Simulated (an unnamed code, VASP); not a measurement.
# Si2Ni in two plane-wave programs

Aim: how closely do two programs agree when they are given the same cell, functional and k mesh? The structure shown is the end of the unnamed-code relaxation below.

Method: plane waves, with VASP 6.6.1 beside it; PBEsol, in the unnamed code.

### Step 1. The starting structure

It takes space group Immm (No. 71, orthorhombic). Conventional cell: a = 3.773 Å, b = 3.807 Å, c = 5.433 Å, α = 90.00°, β = 90.00°, γ = 90.00°. Nearest to Si lie 4 Ni at 2.33 Å. Ni has 8 Si at 2.33 Å nearest. Farther neighbours are not listed.

As a file:

```cif
data_structure
_symmetry_space_group_name_H-M 'Immm'
_symmetry_Int_Tables_number 71
_cell_length_a 3.7729
_cell_length_b 3.8066
_cell_length_c 5.4334
_cell_angle_alpha 90.000
_cell_angle_beta 90.000
_cell_angle_gamma 90.000
_cell_volume 78.03
loop_
_atom_site_label
_atom_site_type_symbol
_atom_site_symmetry_multiplicity
_atom_site_Wyckoff_symbol
_atom_site_fract_x
_atom_site_fract_y
_atom_site_fract_z
_atom_site_occupancy
Si1 Si 4 j 0.00000 0.50000 0.75112 1
Ni1 Ni 2 a 0.00000 0.00000 0.00000 1
```

### Step 2. The unnamed code: relaxation, PBEsol

The unnamed code runs on its PAW soft_1 files.

This run makes the geometry at which the two programs are then compared.

Input file input.yaml:

```yaml
crystal:
  lattice:
    - [-0.0134739685, 2.6813197337, 2.6947937023]
    - [2.6813197337, -0.0134739685, 2.6947937023]
    - [2.6678457652, 2.6678457652, 0.0]
  atoms:
    - { symbol: Si, position: [0.25, 0.25, 0.25] }
    - { symbol: Si, position: [0.75, 0.75, 0.75] }
    - { symbol: Ni, position: [0.0, 0.0, 0.0] }
  conventional_axes: [[0, 0, 1], [1, -1, 0], [1, 1, -1]]
kpoints:
  mp_grid: { grid: [16, 16, 16] }
hamiltonian:
  xc: pbesol
  pseudopotentials: { kind: paw, paw: { folder: soft_1 }, xc_functional: pbe }
scf:
  occupations: { method: methfessel_paxton, width: 0.2 }
output:
  forces: true
  stress: true
  eigenvalues: true
relax:
  adjacent_minimum: "off"
  f_tol: 0.001
  max_steps: 60
  cell: { stress_tol: 0.01, fix: [a, angles] }
```

Launch:

```console
$ dft run input.yaml --threads 4 --pin off --max-ram 10240MiB --backend cpu --events-out ev --progress --plain --runs-dir out
```

Numbers of over 12 decimals in the logs are rounded to 6 here.

Log:

```text
Engine: dft, aarch64-unknown-linux-gnu
Pseudopotentials: kind: paw
Pseudopotential: Si, paw, valence charge 4, recommended cutoff 420 eV (normal), soft_1/Si.paw
Pseudopotential: Ni, paw, valence charge 18, recommended cutoff 420 eV (normal), soft_1/Ni.paw
Functional definition: PBEsol
  exchange = pbesol_x
  correlation = pbesol_c
Crystal: 3 atoms, lattice volume = 38.747 Å³
Basis set: ecut = 420 eV, 745 PW (Γ), exchange–correlation on 54×54×54 points (8 copies of the dense FFT grid, shifted against one another)
Bands: 17, of which v1, the nominal top of the filled ones, is band 13 counted from 1 (12 counted from 0)
Symmetry: 8 space group operations
Space group: Immm (ITA 71), of the structure as read, at distance tolerance 3.4e-5 Å
k-points: 621 of 4096
Non-local potential: Si, projectors of the file, l = 0: 2, l = 1: 2, l = 2: 1
Non-local potential: Ni, projectors of the file, l = 0: 3, l = 1: 2, l = 2: 3, l = 3: 1
PAW form: soft (Blöchl's): semilocal exchange-correlation on the pseudo side does not see the compensation charge
PAW frozen core: Si, regenerated for the run's functional, and the local potential with it (the file was generated under x = pbe(κ = 0.804, μ = 0.219515), c = pbe(β = 0.066725))
PAW frozen core: Ni, regenerated for the run's functional, and the local potential with it (the file was generated under x = pbe(κ = 0.804, μ = 0.219515), c = pbe(β = 0.066725))
PAW one-centre angular grid: Si, 110 points (default); XC on 64 Gauss nodes
PAW one-centre angular grid: Ni, 590 points (default); XC on 64 Gauss nodes
Initial density: superposition of atomic densities (chi_scale 0.1, normalization cell, long waves kept (reshape's long-wave potential 0.00 eV rms))
Initial wavefunctions: pseudopotential atomic-orbital guess
Functional: x = pbesol(κ = 0.804, μ = 0.123457), c = pbesol(β = 0.046)
SCF iter   1: F=—  HF=-7050.175826 eV  |F-HF|=—  |Δ(HF+E_count)|=         —  Δρ=8.33e-2  dr2=3.63e0  ethr=3.10e-3  ⟨swp⟩=5.2  Hψ=53439  notcnv=0
preconditioner: auto → Kerker (q_TF=auto, 2.553 Å⁻¹)  [metal: Δε(μ)=0.001 eV  Ē_g=8.974 eV  σ=0.200 eV  W_gap=0.01  n_scr=14 (ndim 8)  ℏωp=25.3 eV  f_vac=0.000  D(μ)=0.79/eV (n_scr^D=0)]
SCF iter   2: F=—  HF=-7049.672231 eV  |F-HF|=—  |Δ(HF+E_count)|=   5.04e-1  S|Δr|=    0.00e0  Δρ=3.96e-2  dr2=1.07e0  ethr=3.10e-3  ⟨swp⟩=2.0  Hψ=17959  notcnv=0  defer=13
SCF iter   3: F=—  HF=-7049.357484 eV  |F-HF|=—  |Δ(HF+E_count)|=   3.15e-1  S|Δr|=    0.00e0  Δρ=2.36e-2  dr2=2.25e-1  ethr=3.10e-3  ⟨swp⟩=2.7  Hψ=20108  notcnv=0  defer=13
SCF iter   4: F=—  HF=-7049.322977 eV  |F-HF|=—  |Δ(HF+E_count)|=   3.45e-2  S|Δr|=    0.00e0  Δρ=9.45e-3  dr2=2.61e-2  ethr=8.65e-4  ⟨swp⟩=2.0  Hψ=17568  notcnv=0  defer=11
SCF iter   5: F=—  HF=-7049.322708 eV  |F-HF|=—  |Δ(HF+E_count)|=   2.69e-4  S|Δr|=    0.00e0  Δρ=4.35e-3  dr2=6.82e-3  ethr=1.00e-4  ⟨swp⟩=2.1  Hψ=15447  notcnv=0  defer=9
SCF iter   6: F=—  HF=-7049.322379 eV  |F-HF|=—  |Δ(HF+E_count)|=   3.28e-4  S|Δr|=    0.00e0  Δρ=2.14e-3  dr2=1.72e-3  ethr=2.62e-5  ⟨swp⟩=1.0  Hψ=10548  notcnv=0  defer=9
SCF iter   7: F=—  HF=-7049.322239 eV  |F-HF|=—  |Δ(HF+E_count)|=   1.41e-4  S|Δr|=    0.00e0  Δρ=2.72e-4  dr2=3.37e-5  ethr=6.63e-6  ⟨swp⟩=1.0  Hψ=10693  notcnv=0  defer=9
SCF iter   8: F=—  HF=-7049.322250 eV  |F-HF|=—  |Δ(HF+E_count)|=   1.16e-5  S|Δr|=    0.00e0  Δρ=2.53e-5  dr2=3.08e-7  ethr=1.30e-7  ⟨swp⟩=2.4  Hψ=15255  notcnv=0  defer=9
SCF iter   9: F=-7049.322251 eV  HF=-7049.322251 eV  |F-HF|=4.07e-9  |Δ(HF+E_count)|=   6.78e-8  S|Δr|=    0.00e0  Δρ=4.75e-6  dr2=7.76e-9  ethr=3.85e-10  ⟨swp⟩=5.9  Hψ=50302  notcnv=0
SCF 1 converged in 9 iterations: F = -7049.322251 eV  dr2 = 7.76e-9
  greatest PAW one-centre occupation: 1.000 electrons in one spin orbital (limit 2), on the Ni atom at site 2 (counted from 0), in its partial waves of l = 1
relax step   1: F+E_penalty+E_count = -7049.32225052 eV  Δ(F+E_penalty+E_count) = +0.000e0 eV  max|allowed force component| = 7.669e-2 eV/Å  Δτ_max = 0.0000 Å  P = +1.664 GPa  Ω = 38.747 Å³  fix = [a, alpha, beta, gamma]  reactions: a +3.054 GPa  (9 SCF iters, dr2 threshold 1.00e-7 eV, accepted)
[...]
relax step   2: F+E_penalty+E_count = -7049.32338044 eV  Δ(F+E_penalty+E_count) = -1.130e-3 eV  max|allowed force component| = 4.831e-2 eV/Å  Δτ_max = 0.0028 Å  P = +1.110 GPa  Ω = 38.877 Å³  energy of the carried Pulay correction = -2.886e-5 eV  fix = [a, alpha, beta, gamma]  reactions: a +2.429 GPa  (5 SCF iters, dr2 threshold 3.00e-7 eV, accepted)
[...]
relax step   3: F+E_penalty+E_count = -7049.32399723 eV  Δ(F+E_penalty+E_count) = -6.168e-4 eV  max|allowed force component| = 3.176e-3 eV/Å  Δτ_max = 0.0041 Å  P = +0.537 GPa  Ω = 39.012 Å³  energy of the carried Pulay correction = -5.904e-5 eV  fix = [a, alpha, beta, gamma]  reactions: a +1.580 GPa  (5 SCF iters, dr2 threshold 3.00e-7 eV, accepted)
[...]
relax step   4: F+E_penalty+E_count = -7049.32401040 eV  Δ(F+E_penalty+E_count) = -1.317e-5 eV  max|allowed force component| = 5.376e-4 eV/Å  Δτ_max = 0.0009 Å  P = +0.518 GPa  Ω = 39.016 Å³  energy of the carried Pulay correction = -6.000e-5 eV  fix = [a, alpha, beta, gamma]  reactions: a +1.541 GPa  (5 SCF iters, dr2 threshold 1.28e-8 eV, accepted)
[...]
relax step   5: F+E_penalty+E_count = -7049.32406984 eV  Δ(F+E_penalty+E_count) = -5.944e-5 eV  max|allowed force component| = 5.368e-4 eV/Å  Δτ_max = 0.0000 Å  P = +0.518 GPa  Ω = 39.016 Å³  fix = [a, alpha, beta, gamma]  reactions: a +1.541 GPa  stress off target by 6.98e-3 GPa on what of the cell is left free  SCF on the basis re-selected at this cell (its energy is not comparable with the rows above)  (7 SCF iters)
basis re-selected at this cell: Δ(F+E_penalty+E_count) = -5.944e-5 eV, ΔP = +0.000 GPa vs the last step (what re-selecting the basis moved, of the pressure what is left beyond the Pulay correction that the steps carried, after the strain that the cell walked since its last selection, with what the two solves' SCF thresholds leave and, on support functions, any second-order correction that the steps lacked; it is no m [...]
SCF converged after 7 iterations
Stability not checked: this state was not tested for a lower state beside it, because cold or Methfessel-Paxton smearing, or corrected tetrahedra, fill the levels in a way that the test cannot read (fill_not_monotonic; see scf.lower_state_search)
Free energy (F): -7049.324070 eV
Harris-Foulkes:  -7049.324070 eV  (|F-HF|=2.73e-12)
Internal energy: -7049.323971 eV  (E = F + TS)
E sigma→0 (E₀):  -7049.324045 eV
Entropy (-TS):   -0.000099 eV (-0.033 meV/atom)
Fermi energy:    13.332011 eV
--- Per-component energies (eV) ---
  E_band       = -343.365662
  E_kinetic    = 430.296893
  E_local      = -4190.381380  (includes V_loc(G=0)·N_el)
  E_nonlocal   = -75.417641
  E_hartree    = 2167.003948
  E_xc         = -228.657842
  E_vxc        = -247.244141  (∫ρ·V_xc dr)
  E_paw        = -2614.192001  (= ΣΔE_a)
  E_vpaw       = -594.628254  (= ΣTr[D̂ρ^β])
  E_aug_tail   = 0.000944  (compensation charges beyond the density's cutoff)
  E_ewald      = -2538.237303
  E_core_change = 0.260411  (= ΣΔE_core)
  E_smearing   = -0.000099  (= −TS)
  E_closure    = 0.000000  (closes the sum)
  Σ components = -7049.324070   (vs F -7049.324070, Δ=0.00e0)
--- Forces (eV/Å), atoms counted from 1 ---
  atom   1  Si     0.00000000     0.00000000     0.00053681
  atom   2  Si    -0.00000000     0.00000000    -0.00053681
  atom   3  Ni     0.00000000     0.00000000    -0.00000000
  max |Σ_I F_I| component: 2.04e-17 eV/Å
--- Stress (GPa, compression-positive) ---
        0.773540       0.767449      -0.000000
        0.767449       0.773540      -0.000000
       -0.000000      -0.000000       0.006980
  P = ⅓ Tr σ = 0.5180 GPa (5.180 kbar)
--- Band table (eV; the first three rows and the last of 621) ---
  k-point 0: bands = [... 9 lower, 9.7586, 13.1302, 14.9644, 15.0533, 15.1812, 15.4301, 15.4931, 15.6660]
  k-point 1: bands = [... 9 lower, 9.7464, 13.0742, 14.2574, 14.6134, 14.7409, 15.8662, 15.9208, 16.5216]
  k-point 2: bands = [... 9 lower, 9.7152, 12.5103, 13.9120, 14.1174, 14.2179, 16.2639, 16.2929, 17.3545]
  k-point 620: bands = [... 9 lower, 9.6229, 9.6381, 9.7710, 10.1589, 12.9998, 14.7016, 21.0463, 21.7378]
--- Relaxed structure (4 steps of the walk, 4 accepted, 1 SCFs on fresh bases) ---
  F+E_penalty+E_count = -7049.32406984 eV   max|allowed force component| = 5.368e-4 eV/Å   (the final SCF, on the basis selected at the relaxed cell)
  cell:  # Å, volume = 39.0164 Å³
    - [-0.011900, 2.679746, 2.716683]
    - [2.679746, -0.011900, 2.716683]
    - [2.6678457652, 2.6678457652, 0.0]
  atoms:
    - { symbol: Si, position: [0.251115, 0.251115, 0.248885] }
    - { symbol: Si, position: [0.748885, 0.748885, 0.751115] }
    - { symbol: Ni, position: [0, 0, 0] }
```

Wall time 24 s (4 threads of Arm Neoverse V2, shared host); peak memory 0.66 GiB.

The column dr2 measures how far the density is from self-consistency, as an energy; F and HF (Harris–Foulkes) agree once it is small.

### Step 3. VASP: single point, PBEsol, pair 1

The same cell, functional, mesh and smearing now go to VASP, with its own data sets.

Lines of VASP's logs that name or quote its potential files are left out.

Input file INCAR:

```
SYSTEM = Si2Ni
PREC = Accurate
ENCUT = 600
EDIFF = 1E-06
NELM = 120
ISMEAR = 1
SIGMA = 0.2
LREAL = .FALSE.
ALGO = Normal
GGA = PS
NBANDS = 15
LASPH = .TRUE.
LORBIT = 11
LWAVE = .FALSE.
LCHARG = .FALSE.
ISIF = 2
GGA_COMPAT = .FALSE.
KPAR = 2
```

Input file POSCAR:

```
Si2Ni
1.0
   -0.0119004566      2.6797462218      2.7166827045
    2.6797462218     -0.0119004566      2.7166827045
    2.6678457652      2.6678457652      0.0000000000
Si Ni
2 1
Direct
    0.2511153930      0.2511153930      0.2488846070
    0.7488846070      0.7488846070      0.7511153930
    0.0000000000      0.0000000000      0.0000000000
```

Input file KPOINTS:

```
Automatic mesh
0
Gamma
16 16 16
0 0 0
```

Potentials, in the order of the species: Si and Ni (PBE family, release 64).

Launch:

```console
$ mpirun -np 2 vasp_std
```

Log:

```text
[banner, memory and clock lines left out]
running    2 mpi-ranks, on    1 nodes
 distrk:  each k-point on    1 cores,    2 groups
 distr:  one band on    1 cores,    1 groups

 POSCAR found type information on POSCAR SiNi
 POSCAR found :  2 types and       3 ions
|                                                                             |
|               ----> ADVICE to this user running VASP <----                  |
|                                                                             |
|     You enforced a specific xc type in the INCAR file but a different       |
|     [... a line on the potential file left out ...]
|     I HOPE YOU KNOW WHAT YOU ARE DOING!                                     |
|                                                                             |

 LDA part: xc-table for (Slater+PW92), standard interpolation
 POSCAR, INCAR and KPOINTS ok, starting setup
 FFT: planning ... GRIDC
 FFT: planning ... GRID_SOFT
 FFT: planning ... GRID
 WAVECAR not read
 entering main loop
       N       E                     dE             d eps       ncg     rms          rms(c)
DAV:   1     0.707087006268E+02    0.70709E+02   -0.86244E+03 18718   0.138E+03
DAV:   2    -0.171825025321E+02   -0.87891E+02   -0.81041E+02 19897   0.241E+02
DAV:   3    -0.211982092273E+02   -0.40157E+01   -0.39210E+01 24316   0.556E+01
DAV:   4    -0.212677310009E+02   -0.69522E-01   -0.69436E-01 22041   0.680E+00
DAV:   5    -0.212694810829E+02   -0.17501E-02   -0.17497E-02 24609   0.116E+00    0.173E+01
DAV:   6    -0.261978713432E+02   -0.49284E+01   -0.47940E+01 20088   0.167E+02    0.256E+01
DAV:   7    -0.191285170504E+02    0.70694E+01   -0.14335E+01 23352   0.103E+02    0.403E+00
DAV:   8    -0.190323277656E+02    0.96189E-01   -0.20121E+00 27262   0.228E+01    0.273E+00
DAV:   9    -0.189820644703E+02    0.50263E-01   -0.28753E-01 22882   0.101E+01    0.694E-01
DAV:  10    -0.189792449913E+02    0.28195E-02   -0.11019E-02 26081   0.219E+00    0.299E-01
DAV:  11    -0.189790861290E+02    0.15886E-03   -0.10928E-03 28763   0.331E-01    0.608E-02
DAV:  12    -0.189791049953E+02   -0.18866E-04   -0.37727E-05 23004   0.669E-02    0.253E-02
DAV:  13    -0.189790992313E+02    0.57640E-05   -0.16902E-05 24611   0.105E-01    0.513E-03
DAV:  14    -0.189790991979E+02    0.33347E-07   -0.14182E-06 14451   0.105E-02
   1 F= -.18979099E+02 E0= -.18979009E+02  d E =-.269357E-03
```

OUTCAR, selected parts (step 3):

```text
ion  position               nearest neighbor table
   1  0.251  0.251  0.249-   3 2.33   3 2.33   3 2.33   3 2.33   2 2.68   2 2.68   2 2.68   2 2.68
                             2 2.70   2 2.73
   2  0.749  0.749  0.751-   3 2.33   3 2.33   3 2.33   3 2.33   1 2.68   1 2.68   1 2.68   1 2.68
                             1 2.70   1 2.73
   3  0.000  0.000  0.000-   1 2.33   2 2.33   2 2.33   1 2.33   2 2.33   2 2.33   1 2.33   1 2.33

  LATTYP: Found a body centered orthorhombic cell.
 ALAT       =     3.7729036635
 B/A-ratio  =     1.0089213977
 C/A-ratio  =     1.4401018138

 Subroutine GETGRP returns: Found  8 space group operations
 (whereof  8 operations were pure point group operations)

The static configuration has the point symmetry D_2h.

 Found    621 irreducible k-points:

   k-points           NKPTS =    621   k-points in BZ     NKDIM =    621   number of bands    NBANDS=     15

   dimension x,y,z NGX =    30 NGY =   30 NGZ =   30
   dimension x,y,z NGXF=    60 NGYF=   60 NGZF=   60

   ENCUT  =  600.0 eV  44.10 Ry    6.64 a.u.   7.62  7.62  7.54*2*pi/ulx,y,z

   NELECT =      18.0000    total number of electrons

 k-points in reciprocal lattice and weights: Automatic mesh
   0.00000000  0.00000000  0.00000000       0.000
   0.06250000 -0.00000000  0.00000000       0.001
   0.12500000 -0.00000000  0.00000000       0.001
   0.18750000 -0.00000000  0.00000000       0.001
   0.25000000 -0.00000000  0.00000000       0.001
   0.31250000 -0.00000000  0.00000000       0.001
   0.37500000 -0.00000000  0.00000000       0.001
   0.43750000 -0.00000000  0.00000000       0.001
   0.50000000 -0.00000000  0.00000000       0.000
[...]
0.25000000  0.25000000  0.50000000       0.000
  -0.25000000  0.25000000  0.50000000       0.000

 average (electrostatic) potential at core
       1 -79.4685       2 -79.4685       3 -82.0017

 E-fermi :  10.5449

 k-point     1 :       0.0000    0.0000    0.0000
  band No.  band energies     occupation
    ...
      3       5.2511      2.00000
      4       5.2767      2.00000
      5       6.9323      2.00000
      6       6.9730      2.00000
      7      10.3688      2.01570
      8      12.1691     -0.00000
      9      12.2585     -0.00000
     10      12.3862     -0.00000
     11      12.6789     -0.00000
     12      12.7415     -0.00000
    ...

 k-point     2 :       0.0625   -0.0000    0.0000
  band No.  band energies     occupation
    ...
      3       5.2703      2.00000
      4       5.2796      2.00000
      5       6.9208      2.00000
      6       6.9618      2.00000
      7      10.2644      2.06335
      8      11.4836     -0.00000
      9      11.9051     -0.00000
     10      11.9384     -0.00000
     11      13.1120     -0.00000
     12      13.2554     -0.00000
    ...

 k-point     3 :       0.1250   -0.0000    0.0000
  band No.  band energies     occupation
    ...
      3       5.3251      2.00000
      4       5.3281      2.00000
      5       6.8921      2.00000
      6       6.9334      2.00000
      7       9.6366      2.00000
      8      11.2263     -0.00002
      9      11.3791     -0.00000
     10      11.4518     -0.00000
     11      13.5014     -0.00000
     12      13.6398     -0.00000
    ...

  Total        0.2004197      0.2004197      0.0206589      0.1854925      0.0000000      0.0000000
  in kB        8.2300665      8.2300665      0.8483397      7.6170940      0.0000000      0.0000000
  external PRESSURE =       5.7694909 kB  Pullay stress =       0.0000000 kB

  energy-cutoff  :      600.00
  volume of cell :       39.02
      direct lattice vectors                 reciprocal lattice vectors
    -0.011900457  2.679746222  2.716682705    -0.185759893  0.185759893  0.184047993
     2.679746222 -0.011900457  2.716682705     0.185759893 -0.185759893  0.184047993
     2.667845765  2.667845765  0.000000000     0.187417131  0.187417131 -0.184047993

 POSITION                                       TOTAL-FORCE (eV/Angst)
 -----------------------------------------------------------------------------------
      1.33392      1.33392      1.36440        -0.000000     -0.000000      0.001538
      4.00177      4.00177      4.06896         0.000000      0.000000     -0.001538
      0.00000      0.00000      0.00000         0.000000      0.000000      0.000000
 -----------------------------------------------------------------------------------
    total drift:                               -0.000000      0.000000     -0.000000

  FREE ENERGIE OF THE ION-ELECTRON SYSTEM (eV)
  ---------------------------------------------------
  free  energy   TOTEN  =       -18.9790991979 eV

  energy  without entropy=      -18.9788298409  energy(sigma->0) =      -18.97900941

 total charge
# of ion       s       p       d       tot
------------------------------------------
    1        0.739   0.851   0.000   1.590
    2        0.739   0.851   0.000   1.590
    3        0.571   0.825   8.463   9.859
--------------------------------------------------
tot          2.048   2.527   8.463  13.039

[... 3 further parts left out ...]
```

This run has no spin polarisation, so a moment on Ni, if there is one, isn't seen.

### Step 4. Comparison

Known differences besides the potentials themselves: the data sets hold 26 valence electrons in the unnamed code (on its PAW soft_1 files) and 18 in VASP; the cutoff is 420 eV in the unnamed code and 600 eV in VASP; the unnamed code makes its cores anew for this functional, VASP keeps those of its PBE data sets; the unnamed code's pressure holds a Pulay correction, VASP's none. Total energies have different zeros and are not compared.

Both answers:

```
      quantity  unnamed  VASP  difference
pressure (GPa)    0.52  0.58       -0.06
```

### Step 5. The unnamed code: relaxation, PBEsol

This run makes the geometry at which the two programs are then compared. The cell compared in this pair holds 39.48 Å³, against 39.02 Å³ for the pair before.

The structure compared here is the end of the unnamed-code relaxation.

input.yaml, the sections that differ from step 2:

```yaml
crystal:
  lattice:
    - [0.038509015, 2.7371284983, 2.6536518559]
    - [2.7371284983, 0.038509015, 2.6536518559]
    - [2.7756375133, 2.7756375133, 0.0]
  atoms:
    - { symbol: Si, position: [0.2478919818, 0.2478919818, 0.2521080182] }
    - { symbol: Si, position: [0.7521080182, 0.7521080182, 0.7478919818] }
    - { symbol: Ni, position: [0.0, 0.0, 0.0] }
  conventional_axes: [[0, 0, 1], [1, -1, 0], [1, 1, -1]]
# kpoints, hamiltonian, scf, output, relax: as in step 2
```

Launch:

```console
$ dft run input.yaml --threads 4 --pin off --max-ram 10240MiB --backend cpu --events-out ev --progress --plain --runs-dir out
```

Log:

```text
[...]
Crystal: 3 atoms, lattice volume = 39.754 Å³
Basis set: ecut = 420 eV, 781 PW (Γ), exchange–correlation on 54×54×54 points (8 copies of the dense FFT grid, shifted against one another)
Bands: 17, of which v1, the nominal top of the filled ones, is band 13 counted from 1 (12 counted from 0)
Symmetry: 8 space group operations
[...]
k-points: 621 of 4096
[...]
--- Relaxed structure (4 steps of the walk, 4 accepted, 1 SCFs on fresh bases) ---
[...]
cell:  # Å, volume = 39.4763 Å³
    - [0.039127, 2.736511, 2.636335]
    - [2.736511, 0.039127, 2.636335]
    - [2.7756375133, 2.7756375133, 0.0]
  atoms:
    - { symbol: Si, position: [0.246782, 0.246782, 0.253218] }
    - { symbol: Si, position: [0.753218, 0.753218, 0.746782] }
    - { symbol: Ni, position: [0, 0, 0] }
[key lines of the parts left out:]
SCF converged after 6 iterations
Free energy (F): -7049.311457 eV
Fermi energy:    13.097913 eV
P = ⅓ Tr σ = -1.2895 GPa (-12.895 kbar)
```

Elapsed: 23 s, on 4 threads of Arm Neoverse V2, shared host; peak memory 0.71 GiB.

[end of part 1 of 2]

[Lines on the potential files, build, host, timing and source positions are cut from VASP's logs without a mark.]

[Logs are printed without paths, hosts, clocks, repeated set-up lines and the standing remarks that a program may print on its own settings, such as how far it seeks lower states.]

[Hosts, paths, dates, database ids (printed as entryN), source tags and the programs' standing remarks are cut or masked in the printed files.]

[VASP runs that did not converge can be left out without a line of their own.]
